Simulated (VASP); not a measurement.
# A VASP study of NaB3 (SCAN + D3): structure first, properties next, part 4 of 4

What structure does NaB3 take at this level, and what are its properties? The cell is invented: other elements were put on sites of a known structure type. It may not be a known or stable phase. Left out of this account: 1 further run (phonons: its modes failed a check).

VASP 6.6.1, plane waves and PAW; the level of theory is named at each step.

Still holding for the runs below: The k-mesh is coarse for a metal.

So far. Step 5 (Band structure (SCAN + D3)): Of the bands kept, 3 cross the Fermi level on this path. Step 6 (Density of states (SCAN + D3)): The finer mesh and the other smearing move the Fermi level by +0.21 eV from the 7×7×7 run, one measure of the sampling error in the zero of the bands above. Of the states within 0.3 eV of the Fermi level, the largest shares in the PAW spheres are B p 38 % and B s 11 %. The rest lies in smaller channels or between the spheres.

## (8) Bands along the symmetry lines (HSE06)

This step: HSE06; plane waves and PAW (Na_pv, B); invented cell (VASP 6.6.1).

HSE06 mixes in a quarter of exact exchange at short range, at far higher cost; in semiconductors this cures much of the gap error, while metals seldom gain.

INCAR reads:

```
SYSTEM = NaB3
PREC = Accurate
ENCUT = 420
EDIFF = 1E-06
NELM = 100
ISMEAR = -1
SIGMA = 0.05
LREAL = .FALSE.
ALGO = Normal
LHFCALC = .TRUE.
AEXX = 0.25
GGA = PE
HFSCREEN = 0.2
LASPH = .TRUE.
NBANDS = 14
PRECFOCK = Fast
LORBIT = 11
LWAVE = .FALSE.
LCHARG = .FALSE.
KPAR = 2
```

POSCAR reads:

```
NaB3
1.0
    3.2740177630      0.0000000000      0.0000000000
    0.0000000000      3.2740177630      0.0000000000
    0.0000000000      0.0000000000      3.2740177630
Na B
1 3
Direct
    0.0000000000      0.0000000000      0.0000000000
    0.0000000000      0.5000000000      0.5000000000
    0.5000000000      0.0000000000      0.5000000000
    0.5000000000      0.5000000000      0.0000000000
```

KPOINTS reads:

```
Automatic mesh
0
Gamma
4 4 4
0 0 0
```

KPOINTS_OPT reads:

```
Line mode
6
Line-mode
Reciprocal
  0.00000000   0.00000000   0.00000000 GAMMA
  0.00000000   0.50000000   0.00000000 X

  0.00000000   0.50000000   0.00000000 X
  0.50000000   0.50000000   0.00000000 M

  0.50000000   0.50000000   0.00000000 M
  0.00000000   0.00000000   0.00000000 GAMMA

  0.00000000   0.00000000   0.00000000 GAMMA
  0.50000000   0.50000000   0.50000000 R

  0.50000000   0.50000000   0.50000000 R
  0.00000000   0.50000000   0.00000000 X

  0.50000000   0.50000000   0.00000000 M
  0.50000000   0.50000000   0.50000000 R
```

The projector-augmented-wave data sets are Na_pv and B (PBE family, release 64).

The WAVECAR or CHGCAR of an earlier step is read.

On the command line:

```sh
> mpirun -np 2 vasp_std
```

What it wrote:

```text
[banner, memory and clock lines left out]
running    2 mpi-ranks, on    1 nodes
 distrk:  each k-point on    1 cores,    2 groups
 distr:  one band on    1 cores,    1 groups

 POSCAR found type information on POSCAR NaB
 POSCAR found :  2 types and       4 ions
 LDA part: xc-table for (Slater+PW92), standard interpolation
 found WAVECAR, reading the header
 POSCAR, INCAR and KPOINTS ok, starting setup
 FFT: planning ... GRIDC
 FFT: planning ... GRID_SOFT
 FFT: planning ... GRID
 reading WAVECAR
 the WAVECAR file was read successfully
 initial charge from wavefunction
 entering main loop
       N       E                     dE             d eps       ncg     rms          rms(c)
DAV:   1    -0.155728655164E+02   -0.15573E+02   -0.46286E-01   376   0.809E+00    0.467E-01
DAV:   2    -0.155712114725E+02    0.16540E-02   -0.83383E-03   378   0.152E+00    0.280E-01
DAV:   3    -0.155694462441E+02    0.17652E-02   -0.19665E-03   420   0.764E-01    0.147E-01
DAV:   4    -0.155690415885E+02    0.40466E-03   -0.52885E-04   368   0.305E-01    0.764E-02
DAV:   5    -0.155689431580E+02    0.98430E-04   -0.11906E-04   360   0.108E-01    0.401E-02
DAV:   6    -0.155689189505E+02    0.24208E-04   -0.28122E-05   358   0.394E-02    0.213E-02
DAV:   7    -0.155689130928E+02    0.58577E-05   -0.73632E-06   346   0.175E-02    0.114E-02
DAV:   8    -0.155689119826E+02    0.11102E-05   -0.19674E-06   346   0.924E-03    0.624E-03
DAV:   9    -0.155689121572E+02   -0.17464E-06   -0.50817E-07   230   0.492E-03
   1 F= -.15568912E+02 E0= -.15563044E+02  d E =-.117354E-01
 Start KPOINTS_OPT (optional k-point list driver)
k-point batch [1-10\36]
       N       E                     dE             ncg
DAV:   1    -0.179841157647E+03   -0.33013E+04      310
DAV:   2    -0.110140975037E+04   -0.92157E+03      316
DAV:   3    -0.115886804437E+04   -0.57458E+02      340
DAV:   4    -0.116057090843E+04   -0.17029E+01      360
DAV:   5    -0.116059486198E+04   -0.23954E-01      372
DAV:   6    -0.116059553162E+04   -0.66964E-03      380
DAV:   7    -0.116059555911E+04   -0.27487E-04      360
DAV:   8    -0.116059556000E+04   -0.88813E-06      282
[...]
k-point batch [31-36\36]
       N       E                     dE             ncg
DAV:   1     0.170812206074E+04   -0.38805E+04      168
DAV:   2     0.113784195493E+04   -0.57028E+03      216
DAV:   3     0.111199823451E+04   -0.25844E+02      186
DAV:   4     0.111159602526E+04   -0.40221E+00      222
DAV:   5     0.111159068961E+04   -0.53357E-02      228
DAV:   6     0.111159058415E+04   -0.10546E-03      234
DAV:   7     0.111159058098E+04   -0.31735E-05      202
DAV:   8     0.111159058085E+04   -0.12858E-06      162
```

Run time: 95 s. Hardware: 2 MPI ranks of Intel Xeon Platinum 8488C (Sapphire Rapids), shared host; peak memory 0.44 GiB; 2.8 min of CPU time.

OUTCAR, selected parts (step 8):

```text
   k-points           NKPTS =     10   k-points in BZ     NKDIM =     64   number of bands    NBANDS=     14

   NELECT =      16.0000    total number of electrons

  exchange ACFDT corr.  =         0.00000000  see jH, gK, PRB 81, 115126

 E-fermi :   5.5688

 k-point     1 :       0.0000    0.0000    0.0000
  band No.  band energies     occupation
    ...
      5       2.4108      2.00000
      6       2.4108      2.00000
      7       2.4108      2.00000
      8       4.8885      2.00000
      9       4.8885      2.00000
     10      11.5871      0.00000
     11      11.5871      0.00000
     12      11.5871      0.00000
     13      13.4562      0.00000
     14      15.8421      0.00000

 POSITION                                       TOTAL-FORCE (eV/Angst)
 -----------------------------------------------------------------------------------
      0.00000      0.00000      0.00000         0.000000      0.000000      0.000000
      0.00000      1.63701      1.63701         0.000000      0.000000      0.000000
      1.63701      0.00000      1.63701         0.000000      0.000000      0.000000
      1.63701      1.63701      0.00000         0.000000      0.000000      0.000000
 -----------------------------------------------------------------------------------
    total drift:                                0.000001     -0.000000      0.000004

  FREE ENERGIE OF THE ION-ELECTRON SYSTEM (eV)
  ---------------------------------------------------
  free  energy   TOTEN  =       -15.5689121572 eV

  energy  without entropy=      -15.5571767668  energy(sigma->0) =      -15.56304446

[... 7 parts as in an earlier step ...]

[... 9 further parts left out ...]
```

The k-mesh is coarse for exact exchange; levels may shift by about 0.1 eV on a finer one.

Numbers from this step:

```yaml
free_energy_toten: -15.57 eV
energy_at_zero_smearing: -15.56 eV
fermi_energy: 5.569 eV
```

Electronic bands along the path, in eV, zero at the Fermi level; # counts the bands kept:

| point | #2 | #3 | #4 | #5 | #6 | #7 | #8 | #9 |
| --- | --- | --- | --- | --- | --- | --- | --- | --- |
| Γ | -3.16 | -3.16 | -3.16 | -0.68 | -0.68 | 6.02 | 6.02 | 6.02 |
| 0.40 of the way | -6.13 | -2.73 | -2.73 | -0.26 | 1.96 | 4.84 | 4.84 | 4.88 |
| X | -10.27 | -1.40 | -1.40 | 1.68 | 1.90 | 2.16 | 2.16 | 4.59 |
| 0.60 of the way | -9.08 | -5.67 | -3.30 | -0.06 | 2.20 | 3.59 | 5.20 | 5.35 |
| M | -7.80 | -7.80 | -5.43 | 2.22 | 2.22 | 2.26 | 4.43 | 5.78 |
| 0.60 of the way | -5.84 | -5.44 | -2.27 | 0.91 | 2.34 | 3.78 | 4.32 | 5.99 |
| Γ | -3.16 | -3.16 | -3.16 | -0.68 | -0.68 | 6.02 | 6.02 | 6.02 |
| 0.40 of the way | -5.39 | -5.39 | -4.67 | 1.69 | 1.69 | 4.23 | 4.23 | 5.13 |
| R | -5.50 | -5.50 | -5.50 | -4.30 | -4.30 | -4.30 | 8.09 | 11.13 |
| 0.40 of the way | -7.99 | -4.63 | -4.50 | -3.29 | -1.71 | 0.50 | 8.02 | 9.26 |
| X | -10.27 | -1.40 | -1.40 | 1.68 | 1.90 | 2.16 | 2.16 | 4.59 |
| jump to M | -7.80 | -7.80 | -5.43 | 2.22 | 2.22 | 2.26 | 4.43 | 5.78 |
| 0.40 of the way | -7.37 | -7.37 | -5.07 | -1.11 | -0.39 | -0.39 | 7.86 | 8.36 |
| R | -5.50 | -5.50 | -5.50 | -4.30 | -4.30 | -4.30 | 8.09 | 11.13 |

Of the projections kept (Na, B), the largest for each band there; the rest of the weight can lie on other orbitals:

| point | #2 | #3 | #4 | #5 | #6 | #7 | #8 | #9 |
| --- | --- | --- | --- | --- | --- | --- | --- | --- |
| Γ | B 0.92 | B 0.92 | B 0.92 | B 1.00 | B 1.00 | B 1.00 | B 1.00 | B 1.00 |
| X | B 0.84 | B 1.00 | B 1.00 | B 1.00 | B 1.00 | B 0.89 | B 0.89 | B 0.89 |
| M | B 0.88 | B 0.88 | B 0.78 | B 1.00 | B 1.00 | B 1.00 | B 1.00 | B 0.96 |
| Γ | B 0.92 | B 0.92 | B 0.92 | B 1.00 | B 1.00 | B 1.00 | B 1.00 | B 1.00 |
| R | B 1.00 | B 1.00 | B 1.00 | B 0.82 | B 0.82 | B 0.82 | Na 1.00 | B 1.00 |
| X | B 0.84 | B 1.00 | B 1.00 | B 1.00 | B 1.00 | B 0.89 | B 0.89 | B 0.89 |

The electronic bands as a text plot (rows in eV, shown from -8.0 to 3.8 only):

```
    3.6 |    *   ** ***  **  **
    3.1 |    *     *       **                         ***
    2.6 |     ** **      ****
    2.1 |  **   *********    **                          *
    1.6 |       *                     *****           ****
    1.1 |     **      *      ****   **                    **
    0.6 | *                                       **      **
    0.1 |    *   ** **   **    **                   **
   -0.3 | ***                                         ***   *
   -0.8 |*         *             ***     **
   -1.3 |       ***        **                            *  *
   -1.8 |     **   *                       ***    ****       **
   -2.3 |    *   **          **                 **    ***
   -2.8 | ***                  **                            **
   -3.3 |*          **           ***       ***  ******         *
   -3.8 |          *     **    **   **          **  **
   -4.3 | *                    **   **        **  **           **
   -4.8 |             *               ***         **         ***
   -5.3 |              **    **       *****   ****        ***   *
   -5.8 |           **       **          *****
   -6.3 |  **                                                  *
   -6.8 |                  **                 ****           ** *
   -7.3 |             *  **                                 *
   -7.8 |    *         ****                       **      **   *
         Γ      X      M          Γ            R        X|M     R
```

There is no gap at this level.

## (9) What came out

| Quantity | Value |
| --- | --- |
| relaxed volume | 8.774 Å³/atom |
| relaxed conventional cell a, b, c | 3.274, 3.274, 3.274 Å |
| space group after relaxing, within 0.02 Å | Pm-3m (No. 221) |
| band gap | none, a metal |
| DOS at the Fermi level | 0.909 states/eV/cell |
| band gap (HSE06) | none, a metal |

What this shows: With SCAN + D3, NaB3 relaxes to 8.774 Å³/atom in space group Pm-3m (held by the symmetry of the run) and comes out as a metal. Band structure (SCAN + D3): Of the bands kept, 3 cross the Fermi level on this path. Bands along the symmetry lines (HSE06): Of the bands kept, 3 cross the Fermi level on this path. The other levels ran on the cell relaxed with SCAN + D3, and without spin-orbit coupling unless named. The k-sampling is coarse for a metal, so the Fermi level, pressures and the shape of the cell carry errors. No search among competing phases was made. All values are for a static lattice at zero temperature.

[Lines on the potential files, build, host, timing and source positions are cut from VASP's logs without a mark.]

[Logs are printed without paths, hosts, clocks, repeated set-up lines and the standing remarks that a program may print on its own settings, such as how far it seeks lower states.]

[Hosts, paths, dates, database ids (printed as entryN), source tags and the programs' standing remarks are cut or masked in the printed files.]

[A measured line is paired with the nearest computed mode of its activity, which favours agreement.]

[In band tables of VASP the shares of atoms and orbitals are scaled to a sum of 1 inside the atoms' spheres.]
